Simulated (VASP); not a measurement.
# What goes wrong when the modes of BiTeBr are computed with a bad input

Aim: see how common mistakes in a phonon run show up, on BiTeBr. The starting structure is a computed structure from the Materials Project.

Method: Kohn-Sham DFT with plane waves and PAW; LDA, in VASP 6.6.1.

## (1) The starting structure

Symmetry: P3m1, No. 156, trigonal system. The conventional cell has a = 4.310 Å, b = 4.310 Å, c = 6.808 Å, α = 90.00°, β = 90.00°, γ = 120.00°. Nearest to Bi lie 3 Te at 3.03 Å and 3 Br at 3.11 Å. Nearest to Te lie 3 Bi at 3.03 Å. Nearest to Br lie 3 Bi at 3.11 Å. Farther neighbours and most contacts between anions are not listed.

## (2) Reference modes

The cell comes from a relaxation at this level, not shown (97.86 Å³).

The input, INCAR:

```
SYSTEM = BiTeBr
PREC = Accurate
ENCUT = 450
EDIFF = 1E-08
NELM = 100
ISMEAR = 0
SIGMA = 0.03
LREAL = .FALSE.
ALGO = Normal
GGA = CA
NBANDS = 20
LORBIT = 11
LWAVE = .FALSE.
LCHARG = .FALSE.
KPAR = 2
IBRION = 8
LEPSILON = .TRUE.
ISIF = 2
```

The input, POSCAR:

```
BiTeBr
1.0
    4.2332381211      0.0000000000      0.0000000000
   -2.1166190606      3.6660917532      0.0000000000
    0.0000000000      0.0000000000      6.3058169207
Bi Te Br
1 1 1
Direct
    0.0000000000      0.0000000000      0.0065582121
    0.3333333333      0.6666666667      0.2814012277
    0.6666666667      0.3333333333      0.7120405602
```

The input, KPOINTS:

```
Automatic mesh
0
Gamma
6 6 4
0 0 0
```

The projector-augmented-wave data sets are Bi_d, Te and Br (LDA family, release 64).

Started as:

```console
$ mpirun -np 2 vasp_std
```

The program printed:

```text
[banner, memory and clock lines left out]
running    2 mpi-ranks, on    1 nodes
 distrk:  each k-point on    1 cores,    2 groups
 distr:  one band on    1 cores,    1 groups

 POSCAR found type information on POSCAR BiTeBr
 POSCAR found :  3 types and       3 ions
 LDA part: xc-table for (Slater(with rela. corr.)+CA(PZ))
 , standard interpolation
 POSCAR, INCAR and KPOINTS ok, starting setup
 FFT: planning ... GRIDC
 FFT: planning ... GRID_SOFT
 FFT: planning ... GRID
 WAVECAR not read
 entering main loop
       N       E                     dE             d eps       ncg     rms          rms(c)
DAV:   1     0.216715614662E+03    0.21672E+03   -0.11864E+04   960   0.118E+03
DAV:   2     0.687458587457E+01   -0.20984E+03   -0.20246E+03  1148   0.308E+02
DAV:   3    -0.115813240949E+02   -0.18456E+02   -0.18197E+02  1172   0.102E+02
DAV:   4    -0.121083922221E+02   -0.52707E+00   -0.52647E+00  1108   0.205E+01
DAV:   5    -0.121286666253E+02   -0.20274E-01   -0.20274E-01  1360   0.377E+00    0.595E+00
DAV:   6    -0.118677658200E+02    0.26090E+00   -0.79522E-01  1136   0.513E+00    0.410E+00
DAV:   7    -0.118603493169E+02    0.74165E-02   -0.19144E-01  1160   0.201E+00    0.137E+00
DAV:   8    -0.118572688510E+02    0.30805E-02   -0.16218E-02  1108   0.840E-01    0.464E-01
DAV:   9    -0.118572148591E+02    0.53992E-04   -0.26616E-03  1116   0.326E-01    0.103E-01
DAV:  10    -0.118571888893E+02    0.25970E-04   -0.18127E-04  1312   0.802E-02    0.608E-02
DAV:  11    -0.118571969124E+02   -0.80230E-05   -0.48750E-05  1124   0.343E-02    0.198E-02
DAV:  12    -0.118571960733E+02    0.83906E-06   -0.36718E-06  1204   0.120E-02    0.895E-03
DAV:  13    -0.118571959518E+02    0.12152E-06   -0.13681E-06  1096   0.718E-03    0.164E-03
DAV:  14    -0.118571959504E+02    0.13533E-08   -0.66367E-08  1124   0.175E-03
   1 F= -.11857196E+02 E0= -.11857196E+02  d E =-.203183E-17
 Linear response reoptimize wavefunctions to high precision
DAV:   1    -0.118571959529E+02   -0.24356E-08   -0.57000E-09  1064   0.452E-04
DAV:   2    -0.118571959529E+02   -0.35016E-10   -0.15509E-10   676   0.105E-04
 Linear response G [H, r] |phi>, progress :
  Direction:   1
       N       E                     dE             d eps       ncg     rms
RMM:   1    -0.586646174308E+02   -0.58665E+02    0.11901E+03  1155   0.246E+02
RMM:   2    -0.112490889433E+03   -0.53826E+02   -0.96102E+01  1725   0.525E+01
RMM:   3    -0.113174397756E+03   -0.68351E+00   -0.91633E+00  1806   0.171E+01
RMM:   4    -0.113226294222E+03   -0.51896E-01   -0.51526E-01  1994   0.515E+00
RMM:   5    -0.113232886261E+03   -0.65920E-02   -0.80856E-02  2056   0.164E+00
RMM:   6    -0.113234116211E+03   -0.12300E-02   -0.99107E-03  2067   0.633E-01
RMM:   7    -0.113235201134E+03   -0.10849E-02   -0.87870E-03  2119   0.275E-01
RMM:   8    -0.113234618118E+03    0.58302E-03    0.20750E-03  2170   0.121E-01
RMM:   9    -0.113234676369E+03   -0.58252E-04   -0.88812E-06  2206   0.435E-02
RMM:  10    -0.113234669516E+03    0.68532E-05   -0.76341E-04  2214   0.176E-02
RMM:  11    -0.113234677669E+03   -0.81528E-05    0.41115E-04  2157   0.831E-03
RMM:  12    -0.113234675274E+03    0.23953E-05   -0.47651E-04  2046   0.483E-03
RMM:  13    -0.113234674220E+03    0.10538E-05   -0.13931E-04  1965   0.337E-03
RMM:  14    -0.113234678956E+03   -0.47362E-05   -0.27726E-04  1901   0.266E-03
RMM:  15    -0.113234679325E+03   -0.36869E-06   -0.34372E-04  1840   0.240E-03
RMM:  16    -0.113234679675E+03   -0.35022E-06   -0.20226E-04  1807   0.231E-03
RMM:  17    -0.113234679438E+03    0.23722E-06   -0.25317E-04  1782   0.225E-03
RMM:  18    -0.113234679578E+03   -0.14032E-06   -0.17306E-04  1773   0.224E-03
 Linear response G [H, r] |phi>, progress :
  Direction:   2
       N       E                     dE             d eps       ncg     rms
RMM:   1    -0.576596126459E+02   -0.57660E+02    0.11878E+03  1149   0.245E+02
RMM:   2    -0.112083827464E+03   -0.54424E+02   -0.96616E+01  1712   0.520E+01
RMM:   3    -0.112613186458E+03   -0.52936E+00   -0.89979E+00  1789   0.169E+01
RMM:   4    -0.112681000173E+03   -0.67814E-01   -0.57563E-01  2006   0.511E+00
RMM:   5    -0.112674911718E+03    0.60885E-02   -0.52113E-02  2046   0.156E+00
RMM:   6    -0.112679516078E+03   -0.46044E-02   -0.28468E-02  2075   0.628E-01
RMM:   7    -0.112679733899E+03   -0.21782E-03   -0.18694E-02  2126   0.273E-01
RMM:   8    -0.112679030342E+03    0.70356E-03    0.20525E-03  2168   0.124E-01
RMM:   9    -0.112678230032E+03    0.80031E-03   -0.12606E-03  2216   0.569E-02
RMM:  10    -0.112678253590E+03   -0.23559E-04    0.10745E-03  2238   0.214E-02
RMM:  11    -0.112678193267E+03    0.60324E-04    0.35719E-04  2167   0.101E-02
RMM:  12    -0.112678227562E+03   -0.34296E-04    0.11013E-04  2057   0.552E-03
RMM:  13    -0.112678212251E+03    0.15311E-04    0.43916E-04  2003   0.362E-03
RMM:  14    -0.112678209676E+03    0.25757E-05    0.44282E-05  1919   0.279E-03
RMM:  15    -0.112678199169E+03    0.10507E-04    0.21548E-04  1837   0.240E-03
RMM:  16    -0.112678205336E+03   -0.61677E-05    0.61395E-05  1791   0.225E-03
RMM:  17    -0.112678200187E+03    0.51498E-05    0.57324E-05  1792   0.217E-03
RMM:  18    -0.112678206540E+03   -0.63534E-05    0.49937E-05  1785   0.212E-03
RMM:  19    -0.112678203210E+03    0.33304E-05    0.96603E-06  1770   0.208E-03
 Linear response G [H, r] |phi>, progress :
[...]
RMM:  15    -0.354132374128E+00   -0.19293E-08    0.74197E-10  1914   0.716E-05    0.160E-06
 first order change of Fermi-energy  -0.75152E+00
 force on displaced ion       1 direction 3 :   0.000  -0.000  -9.202
 Born effective charge ion    1 direction 3 :  -0.000   0.000   1.724
 Linear response progress:
  Degree of freedom:   3/  6
       N       E                     dE             d eps       ncg     rms          rms(c)
RMM:   1    -0.470918640814E-01   -0.47092E-01    0.26167E-02  6854   0.893E-01
RMM:   2    -0.465912451516E-01    0.50062E-03   -0.14268E-03  5138   0.222E-01    0.560E-02
RMM:   3    -0.466308571571E-01   -0.39612E-04   -0.24886E-04  6127   0.818E-02    0.407E-02
RMM:   4    -0.466492033832E-01   -0.18346E-04   -0.27650E-05  6058   0.335E-02    0.101E-02
RMM:   5    -0.466548453914E-01   -0.56420E-05   -0.43523E-06  6374   0.112E-02    0.300E-03
RMM:   6    -0.466474934347E-01    0.73520E-05   -0.30943E-07  5878   0.345E-03    0.439E-04
RMM:   7    -0.466476534080E-01   -0.15997E-06   -0.11449E-07  6044   0.115E-03    0.289E-04
RMM:   8    -0.466472865783E-01    0.36683E-06    0.86994E-08  6155   0.476E-04    0.578E-05
RMM:   9    -0.466473519727E-01   -0.65394E-07    0.26912E-07  6540   0.160E-04    0.329E-05
RMM:  10    -0.466473367530E-01    0.15220E-07    0.32329E-08  6192   0.644E-05    0.398E-06
RMM:  11    -0.466473408633E-01   -0.41103E-08   -0.27267E-08  6442   0.336E-05    0.172E-06
 first order change of Fermi-energy  -0.98164E-06
 force on displaced ion       2 direction 1 :  -4.505  -0.002   0.000
 Born effective charge ion    2 direction 1 :  -2.046   0.001   0.000
 Linear response progress:
  Degree of freedom:   4/  6
       N       E                     dE             d eps       ncg     rms          rms(c)
RMM:   1    -0.594373375837E-01   -0.59437E-01    0.32051E-02  2121   0.967E-01
RMM:   2    -0.585743016862E-01    0.86304E-03   -0.18053E-03  1717   0.209E-01    0.708E-02
RMM:   3    -0.583807107199E-01    0.19359E-03   -0.27866E-04  1882   0.970E-02    0.572E-02
RMM:   4    -0.583093670045E-01    0.71344E-04   -0.39988E-05  1890   0.355E-02    0.356E-02
RMM:   5    -0.582569846110E-01    0.52382E-04   -0.21849E-05  1783   0.229E-02    0.807E-03
RMM:   6    -0.582582933569E-01   -0.13087E-05   -0.10151E-06  1777   0.663E-03    0.520E-03
RMM:   7    -0.582566353461E-01    0.16580E-05   -0.25122E-07  1858   0.267E-03    0.109E-03
RMM:   8    -0.582570970998E-01   -0.46175E-06   -0.25015E-07  1792   0.103E-03    0.328E-04
RMM:   9    -0.582569887245E-01    0.10838E-06   -0.74710E-07  1882   0.491E-04    0.186E-04
RMM:  10    -0.582570724410E-01   -0.83717E-07   -0.19111E-07  2026   0.181E-04    0.123E-04
RMM:  11    -0.582571575705E-01   -0.85129E-07   -0.17340E-07  1906   0.931E-05    0.115E-05
RMM:  12    -0.582571565716E-01    0.99892E-09   -0.14187E-07  1904   0.354E-05    0.159E-05
RMM:  13    -0.582571655368E-01   -0.89653E-08   -0.33991E-08  2002   0.223E-05    0.468E-06
 first order change of Fermi-energy   0.12854E+01
 force on displaced ion       2 direction 3 :   0.000  -0.000  -7.475
 Born effective charge ion    2 direction 3 :   0.000  -0.000   0.344
 Linear response progress:
  Degree of freedom:   5/  6
       N       E                     dE             d eps       ncg     rms          rms(c)
RMM:   1    -0.139969039600E+00   -0.13997E+00    0.10757E-01  6889   0.159E+00
RMM:   2    -0.138938267265E+00    0.10308E-02   -0.18385E-03  5056   0.280E-01    0.466E-02
RMM:   3    -0.139171756394E+00   -0.23349E-03   -0.15385E-04  5851   0.897E-02    0.243E-02
RMM:   4    -0.139411753905E+00   -0.24000E-03   -0.58531E-05  5834   0.412E-02    0.483E-03
RMM:   5    -0.139411616485E+00    0.13742E-06   -0.44720E-06  6193   0.148E-02    0.250E-03
RMM:   6    -0.139404970669E+00    0.66458E-05   -0.11542E-06  6048   0.533E-03    0.376E-04
RMM:   7    -0.139406163073E+00   -0.11924E-05   -0.12262E-07  6423   0.245E-03    0.149E-04
RMM:   8    -0.139406265993E+00   -0.10292E-06    0.10541E-06  6115   0.788E-04    0.337E-05
RMM:   9    -0.139406199285E+00    0.66708E-07    0.92368E-07  6209   0.294E-04    0.274E-05
RMM:  10    -0.139406137416E+00    0.61869E-07   -0.10071E-07  6348   0.120E-04    0.634E-06
RMM:  11    -0.139406169168E+00   -0.31752E-07    0.11950E-08  6512   0.593E-05    0.184E-06
RMM:  12    -0.139406181507E+00   -0.12340E-07   -0.96259E-09  6191   0.446E-05    0.780E-07
RMM:  13    -0.139406184713E+00   -0.32059E-08   -0.15554E-08  4943   0.372E-05    0.419E-07
 first order change of Fermi-energy  -0.30145E-05
 force on displaced ion       3 direction 1 :  -1.689  -0.000  -0.000
 Born effective charge ion    3 direction 1 :  -3.040  -0.000  -0.000
 Linear response progress:
  Degree of freedom:   6/  6
       N       E                     dE             d eps       ncg     rms          rms(c)
RMM:   1    -0.156258132356E+00   -0.15626E+00    0.11814E-01  2083   0.161E+00
RMM:   2    -0.155315814658E+00    0.94232E-03   -0.15103E-03  1692   0.289E-01    0.854E-02
RMM:   3    -0.155495258978E+00   -0.17944E-03   -0.28993E-04  1839   0.101E-01    0.544E-02
RMM:   4    -0.155619767528E+00   -0.12451E-03   -0.64958E-05  1755   0.436E-02    0.294E-02
RMM:   5    -0.155689646439E+00   -0.69879E-04   -0.11271E-05  1821   0.200E-02    0.593E-03
RMM:   6    -0.155680276107E+00    0.93703E-05   -0.14177E-06  1890   0.750E-03    0.279E-03
RMM:   7    -0.155669781187E+00    0.10495E-04   -0.36420E-07  1828   0.350E-03    0.419E-04
RMM:   8    -0.155671652645E+00   -0.18715E-05   -0.31803E-07  1891   0.138E-03    0.305E-04
RMM:   9    -0.155671743294E+00   -0.90649E-07    0.63772E-07  1795   0.571E-04    0.781E-05
RMM:  10    -0.155671485737E+00    0.25756E-06    0.82437E-07  2027   0.176E-04    0.284E-05
RMM:  11    -0.155671491612E+00   -0.58750E-08   -0.20641E-07  1907   0.888E-05    0.638E-06
RMM:  12    -0.155671480808E+00    0.10804E-07   -0.19378E-07  2056   0.563E-05    0.264E-06
RMM:  13    -0.155671491752E+00   -0.10944E-07   -0.12084E-07  1943   0.428E-05    0.163E-06
RMM:  14    -0.155671485006E+00    0.67460E-08   -0.10953E-07  1738   0.401E-05    0.598E-07
RMM:  15    -0.155671486946E+00   -0.19397E-08   -0.10543E-07  1240   0.383E-05    0.106E-07
RMM:  16    -0.155671477467E+00    0.94789E-08   -0.10832E-07  1157   0.381E-05    0.638E-08
 first order change of Fermi-energy  -0.53392E+00
 force on displaced ion       3 direction 3 :   0.000   0.000  -2.989
 Born effective charge ion    3 direction 3 :  -0.000  -0.000  -2.111
 Born effective charges drift removed
 Linear response finished
```

Wall time 5.5 min (2 MPI ranks of Intel Xeon 6975P-C (Granite Rapids), shared host); peak memory 1 GiB.

The logs omit lines about the potential files and the build; timing stands in the text.

(Continued in part 2 of 3.)

[Lines on the potential files, build, host, timing and source positions are cut from VASP's logs without a mark.]

[Logs are printed without paths, hosts, clocks, repeated set-up lines and the standing remarks that a program may print on its own settings, such as how far it seeks lower states.]

[Hosts, paths, dates, database ids (printed as entryN), source tags and the programs' standing remarks are cut or masked in the printed files.]
